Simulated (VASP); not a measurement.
# Li3ClO (Cmmm) in VASP: a series of runs, part 2 of 2

VASP 6.6.1. Earlier steps stand in the parts before.

## Step 3: Single point, PBEsol (strain +0.0075 x Voigt [0, 0, 0, 1, 0, 0])

The input, INCAR:

```
SYSTEM = Li3ClO
PREC = Accurate
ENCUT = 520
EDIFF = 1E-6
ISMEAR = 0
SIGMA = 0.05
LREAL = .FALSE.
LASPH = .TRUE.
NELM = 60
ALGO = Normal
ISIF = 2
LWAVE = .FALSE.
LCHARG = .FALSE.
GGA = PS
NBANDS = 19
```

The input, KPOINTS:

```
Automatic mesh
0
G
  6 6 6
  0 0 0
```

The input, POSCAR:

```
Li3ClO
1.0
    3.9083370000      0.0000000000      0.0000000000
    0.0000000000      3.9083370000      0.0146562638
    0.0000000000      0.0146562638      3.9083370000
Li Cl O
3 1 1
Direct
    0.0000000000      0.5000000000      0.5000000000
    0.5000000000      0.0000000000      0.5000000000
    0.5000000000      0.5000000000      0.0000000000
    0.0000000000      0.0000000000      0.0000000000
    0.5000000000      0.5000000000      0.5000000000
```

Potentials or basis: VASP PAW PBE potentials, release 64 (Li_sv, Cl, O).

The run is started by

```sh
cat potpaw_PBE.64/Li_sv/POTCAR potpaw_PBE.64/Cl/POTCAR potpaw_PBE.64/O/POTCAR > POTCAR
mpirun -np 1 vasp_std > vasp.out
```

OUTCAR:

```text
SYSTEM = Li3ClO
   PREC = Accurate
   ENCUT = 520
   EDIFF = 1E-6
   ISMEAR = 0
   LREAL = .FALSE.
   LASPH = .TRUE.
   NELM = 60
   ISIF = 2
   GGA = PS

 ion  position               nearest neighbor table
   1  0.000  0.500  0.500-   5 1.95   5 1.95
   2  0.500  0.000  0.500-   5 1.95   5 1.95
   3  0.500  0.500  0.000-   5 1.95   5 1.95
   4  0.000  0.000  0.000-
   5  0.500  0.500  0.500-   1 1.95   1 1.95   3 1.95   3 1.95   2 1.95   2 1.95

  LATTYP: Found a base centered orthorhombic cell.
 ALAT       =     5.5064961047
 B/A-ratio  =     1.0075282309
 C/A-ratio  =     0.7097684127

  Lattice vectors:

 A1 = (   0.0000000000,  -0.0146562638,  -3.9083370000)
 A2 = (   0.0000000000,   3.9083370000,   0.0146562638)
 A3 = (   3.9083370000,   0.0000000000,   0.0000000000)

Analysis of symmetry for initial positions (statically):
=====================================================================
 Subroutine PRICEL returns:
 Original cell was already a primitive cell.

 Routine SETGRP: Setting up the symmetry group for a
 base centered orthorhombic supercell.

 Subroutine GETGRP returns: Found  8 space group operations
 (whereof  8 operations were pure point group operations)
 out of a pool of  8 trial point group operations.

The static configuration has the point symmetry D_2h.

Analysis of symmetry for dynamics (positions and initial velocities):
=====================================================================
 Subroutine PRICEL returns:
 Original cell was already a primitive cell.

 Routine SETGRP: Setting up the symmetry group for a
 base centered orthorhombic supercell.

 Subroutine GETGRP returns: Found  8 space group operations
 (whereof  8 operations were pure point group operations)
 out of a pool of  8 trial point group operations.

The dynamic configuration has the point symmetry D_2h.

[... 117 lines left out ...]
   EMIN   =  10.00;   EMAX   =-10.00  energy-range for DOS
   EFERMI =   0.00;   METHOD = LEGACY
   ISMEAR =     0;   SIGMA  =   0.05  broadening in eV -4-tet -1-fermi 0-gaus
   EFERMI_NEDOS =   21; number of points for ismear=-14 and -15
   IALGO  =     38    algorithm
   IMIX   =      4    mixing-type and parameters
     AMIX     =   0.40;   BMIX     =  1.00
     AMIX_MAG =   1.60;   BMIX_MAG =  1.00
  volume/ion in A,a.u.               =      11.94        80.57
  Fermi-wavevector in a.u.,A,eV,Ry     =   1.173705  2.217982 18.743172  1.377584
  Thomas-Fermi vector in A             =   2.310114
   LORBIT       =      0    0 simple, 1 ext, 2 COOP (PROOUT), +10 PAW based schemes
   GGA     = PS    functional components
   LHFCALC =     F    Hartree Fock is set to
   AEXX    =    0.0000 exact exchange contribution
   IVDW    =     0    specifies the selected vdW correction
   LEPSILON=     F    determine dielectric tensor
   LRPA    =     F    only Hartree local field effects (RPA)
 non-spin polarized calculation
 Gauss-broadening in eV      SIGMA  =   0.05
  energy-cutoff  :      520.00
  volume of cell :       59.70
 maximum number of plane-waves:      1628
 NGX is ok and might be reduce to    30
   NGX = 15   NGY = 15   NGZ = 15

 number of electron      21.9999974 magnetization

 Free energy of the ion-electron system (eV)
  ---------------------------------------------------
  ext. energy  EPLUGINS =         0.00000000
  ---------------------------------------------------
  free energy    TOTEN  =       -22.30020201 eV

  energy without entropy =      -22.30020201  energy(sigma->0) =      -22.30020201

 E-fermi :   1.9611     XC(G=0):  -9.2678

 val. band max:        1.6382925539   @ k =   0.0000   0.5000   0.5000
 cond. band min:       6.2379671700   @ k =   0.0000   0.0000   0.0000
 fundamental gap:      4.5996746161
 Fermi energy:         1.9611003237

 k-point     1 :       0.0000    0.0000    0.0000
  band No.  band energies     occupation
      1     -41.2151      2.00000
      2     -41.1456      2.00000
      3     -41.1454      2.00000
      4     -13.4047      2.00000
      5     -12.5336      2.00000
      6      -1.3639      2.00000
[... 505 lines left out ...]
      6      -2.1841      2.00000
[... 11 lines left out ...]
     18      14.8987      0.00000
     19      15.7048      0.00000

 [... further k-points ...]
[... 5 lines left out ...]
  --------------------------------------------------------------------------------------
  -------------------------------------------------------------------------------------
  Total       -0.9800092     -0.9802314     -0.9802314      0.0000000     -0.1192460      0.0000000
  in kB      -26.3009145    -26.3068754    -26.3068754      0.0000000     -3.2002534      0.0000000
  external PRESSURE =     -26.3048884 kB  Pullay stress =       0.0000000 kB

 VOLUME and BASIS-vectors are now :
 -----------------------------------------------------------------------------
  energy-cutoff  :      520.00
  volume of cell :       59.70
      direct lattice vectors                 reciprocal lattice vectors
     3.908337000  0.000000000  0.000000000     0.255863299  0.000000000  0.000000000
     0.000000000  3.908337000  0.014656264     0.000000000  0.255866898 -0.000959501
     0.000000000  0.014656264  3.908337000     0.000000000 -0.000959501  0.255866898

 POSITION                                       TOTAL-FORCE (eV/Angst)
 -----------------------------------------------------------------------------------
      0.00000      1.96150      1.96150         0.000000      0.000000      0.000000
      1.95417      0.00733      1.95417         0.000000     -0.000000      0.000000
      1.95417      1.95417      0.00733         0.000000     -0.000000      0.000000
      0.00000      0.00000      0.00000         0.000000      0.000000      0.000000
      1.95417      1.96150      1.96150         0.000000      0.000000      0.000000
 -----------------------------------------------------------------------------------
    total drift:                                0.000000      0.000000      0.000000

  FREE ENERGIE OF THE ION-ELECTRON SYSTEM (eV)
  ---------------------------------------------------
  free  energy   TOTEN  =       -22.3002020072 eV

  energy  without entropy=      -22.3002020072  energy(sigma->0) =      -22.30020201
```

stdout:

```text
POSCAR found type information on POSCAR LiClO
 POSCAR found :  3 types and       5 ions
 scaLAPACK will be used
 -----------------------------------------------------------------------------
|                                                                             |
|                                                                             |
|     You enforced a specific xc type in the INCAR file but a different       |
|     I HOPE YOU KNOW WHAT YOU ARE DOING!                                     |
|                                                                             |
 -----------------------------------------------------------------------------

 LDA part: xc-table for (Slater+PW92), standard interpolation
 POSCAR, INCAR and KPOINTS ok, starting setup
 FFT: planning ... GRIDC
 FFT: planning ... GRID_SOFT
 FFT: planning ... GRID
 WAVECAR not read
 entering main loop
```

Wall time 46 s (1 thread of Intel Xeon Platinum 8488C (Sapphire Rapids), shared host); peak memory 0.19 GiB.

What came out:

```
Free energy            : -22.3002 eV
Band gap on the k mesh : 4.60 eV (least direct gap 4.69 eV)
```

Caveat: the cell differs from its parent crystal (strain +0.0075 x Voigt [0, 0, 0, 1, 0, 0]); the cutoff is under 1.25 times the usual one of these potentials, so pressure, stress and relaxed cells hold a basis-set (Pulay) error; the PAW data sets were made with another functional, which shifts forces and pressure a little. A k mesh can miss the band edges.

## Step 4: Single point, PBEsol (strain +0.0025 x Voigt [0, 0, 0, 1, 0, 0])

INCAR is that of step 3.

The input, KPOINTS:

```
regular mesh
0
G
  6 6 6
  0 0 0
```

Changes to POSCAR since step 3:

```diff
@@ -3,4 +3,4 @@
     3.9083370000      0.0000000000      0.0000000000
-    0.0000000000      3.9083370000      0.0146562638
-    0.0000000000      0.0146562638      3.9083370000
+    0.0000000000      3.9083370000      0.0048854212
+    0.0000000000      0.0048854212      3.9083370000
 Li Cl O
```

Potentials or basis: VASP PAW PBE potentials, release 64 (Li_sv, Cl, O).

The run is started by

```sh
cat potpaw_PBE.64/Li_sv/POTCAR potpaw_PBE.64/Cl/POTCAR potpaw_PBE.64/O/POTCAR > POTCAR
mpirun -np 1 vasp_std > vasp.out
```

OUTCAR:

```text
SYSTEM = Li3ClO
   PREC = Accurate
   ENCUT = 520
   EDIFF = 1E-6
   ISMEAR = 0
   LREAL = .FALSE.
   LASPH = .TRUE.
   NELM = 60
   ISIF = 2
   GGA = PS

 ion  position               nearest neighbor table
   1  0.000  0.500  0.500-   5 1.95   5 1.95
   2  0.500  0.000  0.500-   5 1.95   5 1.95
   3  0.500  0.500  0.000-   5 1.95   5 1.95
   4  0.000  0.000  0.000-
   5  0.500  0.500  0.500-   1 1.95   1 1.95   3 1.95   3 1.95   2 1.95   2 1.95

[... 733 lines left out ...]
  --------------------------------------------------------------------------------------
  -------------------------------------------------------------------------------------
  Total       -0.9804942     -0.9806276     -0.9806276      0.0000000     -0.0397914      0.0000000
  in kB      -26.3135998    -26.3171800    -26.3171800      0.0000000     -1.0678838      0.0000000
  external PRESSURE =     -26.3159866 kB  Pullay stress =       0.0000000 kB

 VOLUME and BASIS-vectors are now :
 -----------------------------------------------------------------------------
  energy-cutoff  :      520.00
  volume of cell :       59.70
      direct lattice vectors                 reciprocal lattice vectors
     3.908337000  0.000000000  0.000000000     0.255863299  0.000000000  0.000000000
     0.000000000  3.908337000  0.004885421     0.000000000  0.255863699 -0.000319830
     0.000000000  0.004885421  3.908337000     0.000000000 -0.000319830  0.255863699

 POSITION                                       TOTAL-FORCE (eV/Angst)
 -----------------------------------------------------------------------------------
      0.00000      1.95661      1.95661         0.000000      0.000000      0.000000
      1.95417      0.00244      1.95417         0.000000      0.000000      0.000000
      1.95417      1.95417      0.00244         0.000000     -0.000000      0.000000
      0.00000      0.00000      0.00000         0.000000      0.000000      0.000000
      1.95417      1.95661      1.95661         0.000000     -0.000000      0.000000
 -----------------------------------------------------------------------------------
    total drift:                                0.000000      0.000000      0.000000

  FREE ENERGIE OF THE ION-ELECTRON SYSTEM (eV)
  ---------------------------------------------------
  free  energy   TOTEN  =       -22.3005845568 eV

  energy  without entropy=      -22.3005845568  energy(sigma->0) =      -22.30058456
```

stdout:

```text
POSCAR found type information on POSCAR LiClO
 POSCAR found :  3 types and       5 ions
 scaLAPACK will be used
 -----------------------------------------------------------------------------
|                                                                             |
|                                                                             |
|     You enforced a specific xc type in the INCAR file but a different       |
|     I HOPE YOU KNOW WHAT YOU ARE DOING!                                     |
|                                                                             |
 -----------------------------------------------------------------------------

 LDA part: xc-table for (Slater+PW92), standard interpolation
 POSCAR, INCAR and KPOINTS ok, starting setup
 FFT: planning ... GRIDC
 FFT: planning ... GRID_SOFT
 FFT: planning ... GRID
 WAVECAR not read
 entering main loop
```

Run time: 47 s. Hardware: 1 thread of Intel Xeon Platinum 8488C (Sapphire Rapids), shared host; peak memory 0.18 GiB.

Results:

```
Free energy            : -22.3006 eV
Band gap on the k mesh : 4.61 eV (least direct gap 4.70 eV)
```

Caveat: the cell differs from its parent crystal (strain +0.0025 x Voigt [0, 0, 0, 1, 0, 0]); the cutoff is under 1.25 times the usual one of these potentials, so pressure, stress and relaxed cells hold a basis-set (Pulay) error; the PAW data sets were made with another functional, which shifts forces and pressure a little. A k mesh can miss the band edges.

## Step 5: Summary

```csv
cell,gap on the mesh (eV)
"a = 3.908 Å, angles 89.3, 90.0, 90.0°, 5 atoms",4.59
"a = 3.908 Å, angles 89.6, 90.0, 90.0°, 5 atoms",4.60
"a = 3.908 Å, angles 89.9, 90.0, 90.0°, 5 atoms",4.61
```

Alike in all rows: task single point; level PBEsol; potentials or basis VASP PAW PBE potentials, release 64 (Li_sv, Cl, O); no spin polarisation; k mesh 6 × 6 × 6; cutoff (eV) 520; smearing gaussian 0.05 eV.

Caveats: the cutoff is under 1.25 times the usual one of these potentials, so pressure, stress and relaxed cells hold a basis-set (Pulay) error; the PAW data sets were made with another functional, which shifts forces and pressure a little.

Total energies depend on the potentials used, so only differences within one code and one set of settings carry meaning.
